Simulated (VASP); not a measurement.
# TbO2 (Fm-3m) in VASP: a series of runs, part 4 of 6

VASP 6.6.1. The steps go on from the part before.

### Step 30. Equation of state, LDA, collinear spin, ferromagnetic start, 11.50 Å³/atom

Input file INCAR:

```
  PREC = Accurate
  ENCUT = 450
  EDIFF = 1E-6
  ISMEAR = 0
  SIGMA = 0.05
  LREAL = F
  LASPH = T
  NELM = 100
  ALGO = Normal
  ISIF = 2
  LWAVE = F
  LCHARG = F
  ISPIN = 2
  MAGMOM = 6 0 0
  LORBIT = 11
  LMAXMIX = 6
  GGA = CA
  ADDGRID = T
```

Input file KPOINTS:

```
regular mesh
0
Gamma
  5 5 5
```

Input file POSCAR:

```
TbO2
1.0
    0.0000000000      2.5836345610      2.5836345610
    2.5836345610      0.0000000000      2.5836345610
    2.5836345610      2.5836345610      0.0000000000
Tb O
1 2
Direct
    0.0000000000      0.0000000000      0.0000000000
    0.7500000000      0.7500000000      0.7500000000
    0.2500000000      0.2500000000      0.2500000000
```

Potentials or basis: VASP PAW PBE potentials, release 64 (Tb, O).

Started as:

```sh
$ cat potpaw_PBE.64/Tb/POTCAR potpaw_PBE.64/O/POTCAR > POTCAR
$ mpirun -np 1 vasp_std > vasp.out
```

Wall time 3.7 min (1 thread of Intel Xeon Platinum 8488C (Sapphire Rapids), shared host); peak memory 0.25 GiB.

The run converged, but some of its settings lie outside the range that counts as converged, so its numbers aren't taken as properties of the crystal.

Results:

| Property | Result |
| --- | --- |
| Free energy | -30.7026 eV |
| Band gap on the k mesh | 0.35 eV, indirect (least direct gap 0.38 eV) |
| Net moment | 7.00 μB per cell |
| Site moments | Tb +6.18; O +0.30 μB |
| Valence electrons inside the program's atomic spheres | Tb 16.21; O 5.03 |

Caveat: the k mesh is coarse (spacing up to 0.42 Å⁻¹), so the values aren't converged; the cutoff is under 1.25 times the usual one of these potentials, so pressure, stress and relaxed cells hold a basis-set (Pulay) error; the magnetic or orbital state may not be the lowest; the PAW data sets were made with another functional, which shifts forces and pressure a little; spin-orbit coupling is left out, which moves the levels of the heavy elements; an odd mesh through Γ misses points on the zone boundary, where band edges often lie; without U or exact exchange the f levels are misplaced, which can shift volumes.

### Step 31. Equation of state, LDA, collinear spin, ferromagnetic start, 12.21 Å³/atom

INCAR is that of step 30.

KPOINTS is that of step 30.

Input file POSCAR:

```
TbO2
1.0
    0.0000000000      2.6358432649      2.6358432649
    2.6358432649      0.0000000000      2.6358432649
    2.6358432649      2.6358432649      0.0000000000
Tb O
1 2
Direct
    0.0000000000      0.0000000000      0.0000000000
    0.7500000000      0.7500000000      0.7500000000
    0.2500000000      0.2500000000      0.2500000000
```

Started as:

```sh
$ cat potpaw_PBE.64/Tb/POTCAR potpaw_PBE.64/O/POTCAR > POTCAR
$ mpirun -np 1 vasp_std > vasp.out
```

Wall time 2 min (1 thread of Intel Xeon Platinum 8488C (Sapphire Rapids), shared host); peak memory 0.26 GiB.

These settings aren't checked as converged: the numbers below hold their error.

Results:

```yaml
Free_energy: -30.7141 eV
Band_gap_on_the_k_mesh: 0.32 eV, indirect (least direct gap 0.34 eV)
Net_moment: 7.00 μB per cell
Site_moments: Tb +6.16; O +0.31 μB
Valence_electrons_inside_the_program's_atomic_spheres: Tb 16.13; O 5.00
```

Caveat: the cutoff is under 1.25 times the usual one of these potentials, so pressure, stress and relaxed cells hold a basis-set (Pulay) error; the magnetic or orbital state may not be the lowest; the PAW data sets were made with another functional, which shifts forces and pressure a little; spin-orbit coupling is left out, which moves the levels of the heavy elements; an odd mesh through Γ misses points on the zone boundary, where band edges often lie; without U or exact exchange the f levels are misplaced, which can shift volumes.

### Step 32. Equation of state, LDA, collinear spin, ferromagnetic start, 11.50 Å³/atom

INCAR: that of step 31 with these lines changed.

```diff
@@ -6,3 +6,3 @@
   LREAL = F
-  LASPH = T
+  LASPH = F
   NELM = 100
@@ -17,2 +17,2 @@
   GGA = CA
-  ADDGRID = T
+  ADDGRID = F
```

KPOINTS is that of step 31.

Input file POSCAR:

```
TbO2
1.0
    0.0000000000      2.5836345610      2.5836345610
    2.5836345610      0.0000000000      2.5836345610
    2.5836345610      2.5836345610      0.0000000000
Tb O
1 2
Direct
    0.0000000000      0.0000000000      0.0000000000
    0.7500000000      0.7500000000      0.7500000000
    0.2500000000      0.2500000000      0.2500000000
```

Started as:

```sh
$ cat potpaw_PBE.64/Tb/POTCAR potpaw_PBE.64/O/POTCAR > POTCAR
$ mpirun -np 1 vasp_std > vasp.out
```

It took 2.1 min on 1 thread of Intel Xeon Platinum 8488C (Sapphire Rapids), shared host; peak memory 0.16 GiB.

The run converged, but some of its settings lie outside the range that counts as converged, so its numbers aren't taken as properties of the crystal.

What came out:

```
Free energy                                           : -30.7026 eV
Band gap on the k mesh                                : 0.35 eV, indirect (least direct gap 0.38 eV)
Net moment                                            : 7.00 μB per cell
Site moments                                          : Tb +6.18; O +0.30 μB
Valence electrons inside the program's atomic spheres : Tb 16.21; O 5.03
```

Caveat: the k mesh is coarse (spacing up to 0.42 Å⁻¹), so the values aren't converged; the cutoff is under 1.25 times the usual one of these potentials, so pressure, stress and relaxed cells hold a basis-set (Pulay) error; the magnetic or orbital state may not be the lowest; the PAW data sets were made with another functional, which shifts forces and pressure a little; spin-orbit coupling is left out, which moves the levels of the heavy elements; an odd mesh through Γ misses points on the zone boundary, where band edges often lie; without U or exact exchange the f levels are misplaced, which can shift volumes.

### Step 33. Equation of state, LDA, collinear spin, ferromagnetic start, 12.21 Å³/atom

INCAR is that of step 32.

KPOINTS is that of step 32.

Input file POSCAR:

```
TbO2
1.0
    0.0000000000      2.6358432649      2.6358432649
    2.6358432649      0.0000000000      2.6358432649
    2.6358432649      2.6358432649      0.0000000000
Tb O
1 2
Direct
    0.0000000000      0.0000000000      0.0000000000
    0.7500000000      0.7500000000      0.7500000000
    0.2500000000      0.2500000000      0.2500000000
```

Potentials or basis: VASP PAW PBE potentials, release 64 (Tb, O).

Started as:

```sh
$ cat potpaw_PBE.64/Tb/POTCAR potpaw_PBE.64/O/POTCAR > POTCAR
$ mpirun -np 1 vasp_std > vasp.out
```

Wall time 2.3 min (1 thread of Intel Xeon Platinum 8488C (Sapphire Rapids), shared host); peak memory 0.16 GiB.

The run converged, but some of its settings lie outside the range that counts as converged, so its numbers aren't taken as properties of the crystal.

Results:

```yaml
Free_energy: -30.7142 eV
Band_gap_on_the_k_mesh: 0.32 eV, indirect (least direct gap 0.34 eV)
Net_moment: 7.00 μB per cell
Site_moments: Tb +6.15; O +0.31 μB
Valence_electrons_inside_the_program's_atomic_spheres: Tb 16.13; O 5.00
```

Caveat: the cutoff is under 1.25 times the usual one of these potentials, so pressure, stress and relaxed cells hold a basis-set (Pulay) error; the magnetic or orbital state may not be the lowest; the PAW data sets were made with another functional, which shifts forces and pressure a little; spin-orbit coupling is left out, which moves the levels of the heavy elements; an odd mesh through Γ misses points on the zone boundary, where band edges often lie; without U or exact exchange the f levels are misplaced, which can shift volumes.

### Step 34. Equation of state, LDA, collinear spin, ferromagnetic start, 11.50 Å³/atom

Input file INCAR:

```
  PREC = Normal
  ENCUT = 450
  EDIFF = 1E-4
  ISMEAR = 0
  SIGMA = 0.05
  LREAL = Auto
  LASPH = T
  NELM = 100
  ALGO = Normal
  ISIF = 2
  LWAVE = F
  LCHARG = F
  ISPIN = 2
  MAGMOM = 6 0 0
  LORBIT = 11
  LMAXMIX = 6
  GGA = CA
  ADDGRID = F
```

KPOINTS is that of step 33.

Input file POSCAR:

```
TbO2
1.0
    0.0000000000      2.5836345610      2.5836345610
    2.5836345610      0.0000000000      2.5836345610
    2.5836345610      2.5836345610      0.0000000000
Tb O
1 2
Direct
    0.0000000000      0.0000000000      0.0000000000
    0.7500000000      0.7500000000      0.7500000000
    0.2500000000      0.2500000000      0.2500000000
```

Started as:

```sh
$ cat potpaw_PBE.64/Tb/POTCAR potpaw_PBE.64/O/POTCAR > POTCAR
$ mpirun -np 1 vasp_std > vasp.out
```

Run time: 79 s. Hardware: 1 thread of Intel Xeon Platinum 8488C (Sapphire Rapids), shared host; peak memory 0.14 GiB.

These settings aren't checked as converged: the numbers below hold their error.

Results:

```yaml
Free_energy: -30.7031 eV
Band_gap_on_the_k_mesh: 0.36 eV, indirect (least direct gap 0.38 eV)
Net_moment: 6.99 μB per cell
Site_moments: Tb +6.19; O +0.30 μB
Valence_electrons_inside_the_program's_atomic_spheres: Tb 16.20; O 5.03
```

Caveat: the k mesh is coarse (spacing up to 0.42 Å⁻¹), so the values aren't converged; the cutoff is under 1.25 times the usual one of these potentials, so pressure, stress and relaxed cells hold a basis-set (Pulay) error; the magnetic or orbital state may not be the lowest; the PAW data sets were made with another functional, which shifts forces and pressure a little; spin-orbit coupling is left out, which moves the levels of the heavy elements; an odd mesh through Γ misses points on the zone boundary, where band edges often lie; without U or exact exchange the f levels are misplaced, which can shift volumes.

### Step 35. Equation of state, LDA, collinear spin, ferromagnetic start, 12.21 Å³/atom

INCAR is that of step 34.

KPOINTS is that of step 34.

Input file POSCAR:

```
TbO2
1.0
    0.0000000000      2.6358432649      2.6358432649
    2.6358432649      0.0000000000      2.6358432649
    2.6358432649      2.6358432649      0.0000000000
Tb O
1 2
Direct
    0.0000000000      0.0000000000      0.0000000000
    0.7500000000      0.7500000000      0.7500000000
    0.2500000000      0.2500000000      0.2500000000
```

Started as:

```sh
$ cat potpaw_PBE.64/Tb/POTCAR potpaw_PBE.64/O/POTCAR > POTCAR
$ mpirun -np 1 vasp_std > vasp.out
```

Run time: 63 s. Hardware: 1 thread of Intel Xeon Platinum 8488C (Sapphire Rapids), shared host; peak memory 0.14 GiB.

The run converged, but some of its settings lie outside the range that counts as converged, so its numbers aren't taken as properties of the crystal.

What came out:

* Free energy: -30.7151 eV
* Band gap on the k mesh: 0.32 eV, indirect (least direct gap 0.34 eV)
* Net moment: 7.00 μB per cell
* Site moments: Tb +6.15; O +0.31 μB
* Valence electrons inside the program's atomic spheres: Tb 16.13; O 5.00

Caveat: the cutoff is under 1.25 times the usual one of these potentials, so pressure, stress and relaxed cells hold a basis-set (Pulay) error; the magnetic or orbital state may not be the lowest; the PAW data sets were made with another functional, which shifts forces and pressure a little; spin-orbit coupling is left out, which moves the levels of the heavy elements; an odd mesh through Γ misses points on the zone boundary, where band edges often lie; without U or exact exchange the f levels are misplaced, which can shift volumes.

### Step 36. Equation of state, LDA, collinear spin, ferromagnetic start, 11.50 Å³/atom

INCAR: that of step 35 with these lines changed.

```diff
@@ -1,7 +1,7 @@
-  PREC = Normal
-  ENCUT = 450
-  EDIFF = 1E-4
+  PREC = Accurate
+  ENCUT = 350
+  EDIFF = 1E-6
   ISMEAR = 0
   SIGMA = 0.05
-  LREAL = Auto
+  LREAL = F
   LASPH = T
```

Input file KPOINTS:

```
regular mesh
0
Gamma
  6 6 6
```

Input file POSCAR:

```
TbO2
1.0
    0.0000000000      2.5836345610      2.5836345610
    2.5836345610      0.0000000000      2.5836345610
    2.5836345610      2.5836345610      0.0000000000
Tb O
1 2
Direct
    0.0000000000      0.0000000000      0.0000000000
    0.7500000000      0.7500000000      0.7500000000
    0.2500000000      0.2500000000      0.2500000000
```

Potentials or basis: VASP PAW PBE potentials, release 64 (Tb, O).

Started as:

```sh
$ cat potpaw_PBE.64/Tb/POTCAR potpaw_PBE.64/O/POTCAR > POTCAR
$ mpirun -np 1 vasp_std > vasp.out
```

It took 53 s on 1 thread of Intel Xeon Platinum 8488C (Sapphire Rapids), shared host; peak memory 0.15 GiB.

The run converged, but a check on its numbers failed (symmetry, net force, bounds or a known fault of this set-up), so they aren't taken as properties of the crystal.

Caveat: the cutoff lies under the usual one of these potentials, so the numbers hold a large basis-set error; the magnetic or orbital state may not be the lowest; the PAW data sets were made with another functional, which shifts forces and pressure a little; spin-orbit coupling is left out, which moves the levels of the heavy elements; without U or exact exchange the f levels are misplaced, which can shift volumes.

### Step 37. Equation of state, LDA, collinear spin, ferromagnetic start, 12.21 Å³/atom

INCAR is that of step 36.

KPOINTS is that of step 36.

Input file POSCAR:

```
TbO2
1.0
    0.0000000000      2.6358432649      2.6358432649
    2.6358432649      0.0000000000      2.6358432649
    2.6358432649      2.6358432649      0.0000000000
Tb O
1 2
Direct
    0.0000000000      0.0000000000      0.0000000000
    0.7500000000      0.7500000000      0.7500000000
    0.2500000000      0.2500000000      0.2500000000
```

Started as:

```sh
$ cat potpaw_PBE.64/Tb/POTCAR potpaw_PBE.64/O/POTCAR > POTCAR
$ mpirun -np 1 vasp_std > vasp.out
```

Wall time 74 s (1 thread of Intel Xeon Platinum 8488C (Sapphire Rapids), shared host); peak memory 0.15 GiB.

The run converged, but a check on its numbers failed (symmetry, net force, bounds or a known fault of this set-up), so they aren't taken as properties of the crystal.

Caveat: the cutoff lies under the usual one of these potentials, so the numbers hold a large basis-set error; the magnetic or orbital state may not be the lowest; the PAW data sets were made with another functional, which shifts forces and pressure a little; spin-orbit coupling is left out, which moves the levels of the heavy elements; without U or exact exchange the f levels are misplaced, which can shift volumes.

### Step 38. Equation of state, LDA, collinear spin, ferromagnetic start, 11.50 Å³/atom

INCAR: that of step 37 with these lines changed.

```diff
@@ -1,3 +1,3 @@
   PREC = Accurate
-  ENCUT = 350
+  ENCUT = 550
   EDIFF = 1E-6
```

Input file KPOINTS:

```
regular mesh
0
Gamma
  5 5 5
```

Input file POSCAR:

```
TbO2
1.0
    0.0000000000      2.5836345610      2.5836345610
    2.5836345610      0.0000000000      2.5836345610
    2.5836345610      2.5836345610      0.0000000000
Tb O
1 2
Direct
    0.0000000000      0.0000000000      0.0000000000
    0.7500000000      0.7500000000      0.7500000000
    0.2500000000      0.2500000000      0.2500000000
```

Started as:

```sh
$ cat potpaw_PBE.64/Tb/POTCAR potpaw_PBE.64/O/POTCAR > POTCAR
$ mpirun -np 1 vasp_std > vasp.out
```

Wall time 1.9 min (1 thread of Intel Xeon Platinum 8488C (Sapphire Rapids), shared host); peak memory 0.17 GiB.

These settings aren't checked as converged: the numbers below hold their error.

What came out:

```yaml
Free_energy: -30.7010 eV
Pressure: 7.2 GPa
Band_gap_on_the_k_mesh: 0.35 eV, indirect (least direct gap 0.38 eV)
Net_moment: 7.00 μB per cell
Site_moments: Tb +6.18; O +0.30 μB
Valence_electrons_inside_the_program's_atomic_spheres: Tb 16.21; O 5.01
```

Caveat: the k mesh is coarse (spacing up to 0.42 Å⁻¹), so the values aren't converged; the magnetic or orbital state may not be the lowest; the PAW data sets were made with another functional, which shifts forces and pressure a little; spin-orbit coupling is left out, which moves the levels of the heavy elements; an odd mesh through Γ misses points on the zone boundary, where band edges often lie; without U or exact exchange the f levels are misplaced, which can shift volumes.

### Step 39. Equation of state, LDA, collinear spin, ferromagnetic start, 11.50 Å³/atom

INCAR: that of step 38 with these lines changed.

```diff
@@ -1,3 +1,3 @@
   PREC = Accurate
-  ENCUT = 550
+  ENCUT = 400
   EDIFF = 1E-6
```

Input file KPOINTS:

```
regular mesh
0
Gamma
  6 6 6
```

POSCAR is that of step 38.

Potentials or basis: VASP PAW PBE potentials, release 64 (Tb, O).

Started as:

```sh
$ cat potpaw_PBE.64/Tb/POTCAR potpaw_PBE.64/O/POTCAR > POTCAR
$ mpirun -np 1 vasp_std > vasp.out
```

Run time: 96 s. Hardware: 1 thread of Intel Xeon Platinum 8488C (Sapphire Rapids), shared host; peak memory 0.15 GiB.

The run converged, but some of its settings lie outside the range that counts as converged, so its numbers aren't taken as properties of the crystal.

What came out:

| Property | Result |
| --- | --- |
| Free energy | -30.6936 eV |
| Band gap on the k mesh | 0.15 eV, indirect (least direct gap 0.22 eV) |
| Net moment | 7.00 μB per cell |
| Site moments | Tb +6.18; O +0.30 μB |
| Valence electrons inside the program's atomic spheres | Tb 16.21; O 5.05 |

Caveat: the cutoff is under 1.25 times the usual one of these potentials, so pressure, stress and relaxed cells hold a basis-set (Pulay) error; the magnetic or orbital state may not be the lowest; the PAW data sets were made with another functional, which shifts forces and pressure a little; spin-orbit coupling is left out, which moves the levels of the heavy elements; without U or exact exchange the f levels are misplaced, which can shift volumes.

### Step 40. Equation of state, LDA, collinear spin, ferromagnetic start, 12.21 Å³/atom

INCAR is that of step 39.

KPOINTS is that of step 39.

Input file POSCAR:

```
TbO2
1.0
    0.0000000000      2.6358432649      2.6358432649
    2.6358432649      0.0000000000      2.6358432649
    2.6358432649      2.6358432649      0.0000000000
Tb O
1 2
Direct
    0.0000000000      0.0000000000      0.0000000000
    0.7500000000      0.7500000000      0.7500000000
    0.2500000000      0.2500000000      0.2500000000
```

Started as:

```sh
$ cat potpaw_PBE.64/Tb/POTCAR potpaw_PBE.64/O/POTCAR > POTCAR
$ mpirun -np 1 vasp_std > vasp.out
```

Run time: 2.1 min. Hardware: 1 thread of Intel Xeon Platinum 8488C (Sapphire Rapids), shared host; peak memory 0.15 GiB.

These settings aren't checked as converged: the numbers below hold their error.

Results:

* Free energy: -30.7123 eV
* Band gap on the k mesh: 0.12 eV, indirect (least direct gap 0.19 eV)
* Net moment: 7.00 μB per cell
* Site moments: Tb +6.15; O +0.31 μB
* Valence electrons inside the program's atomic spheres: Tb 16.13; O 5.02

Caveat: the cutoff is under 1.25 times the usual one of these potentials, so pressure, stress and relaxed cells hold a basis-set (Pulay) error; the magnetic or orbital state may not be the lowest; the PAW data sets were made with another functional, which shifts forces and pressure a little; spin-orbit coupling is left out, which moves the levels of the heavy elements; without U or exact exchange the f levels are misplaced, which can shift volumes.

### Step 41. Equation of state, LDA, collinear spin, ferromagnetic start, 11.50 Å³/atom

INCAR: that of step 40 with these lines changed.

```diff
@@ -1,3 +1,3 @@
   PREC = Accurate
-  ENCUT = 400
+  ENCUT = 450
   EDIFF = 1E-6
```

KPOINTS is that of step 40.

Input file POSCAR:

```
TbO2
1.0
    0.0000000000      2.5836345610      2.5836345610
    2.5836345610      0.0000000000      2.5836345610
    2.5836345610      2.5836345610      0.0000000000
Tb O
1 2
Direct
    0.0000000000      0.0000000000      0.0000000000
    0.7500000000      0.7500000000      0.7500000000
    0.2500000000      0.2500000000      0.2500000000
```

Started as:

```sh
$ cat potpaw_PBE.64/Tb/POTCAR potpaw_PBE.64/O/POTCAR > POTCAR
$ mpirun -np 1 vasp_std > vasp.out
```

Run time: 3.6 min. Hardware: 1 thread of Intel Xeon Platinum 8488C (Sapphire Rapids), shared host; peak memory 0.18 GiB.

These settings aren't checked as converged: the numbers below hold their error.

What came out:

- Free energy: -30.7025 eV
- Band gap on the k mesh: 0.15 eV, indirect (least direct gap 0.22 eV)
- Net moment: 7.00 μB per cell
- Site moments: Tb +6.18; O +0.30 μB
- Valence electrons inside the program's atomic spheres: Tb 16.21; O 5.03

Caveat: the cutoff is under 1.25 times the usual one of these potentials, so pressure, stress and relaxed cells hold a basis-set (Pulay) error; the magnetic or orbital state may not be the lowest; the PAW data sets were made with another functional, which shifts forces and pressure a little; spin-orbit coupling is left out, which moves the levels of the heavy elements; without U or exact exchange the f levels are misplaced, which can shift volumes.

[end of part 4 of 6]
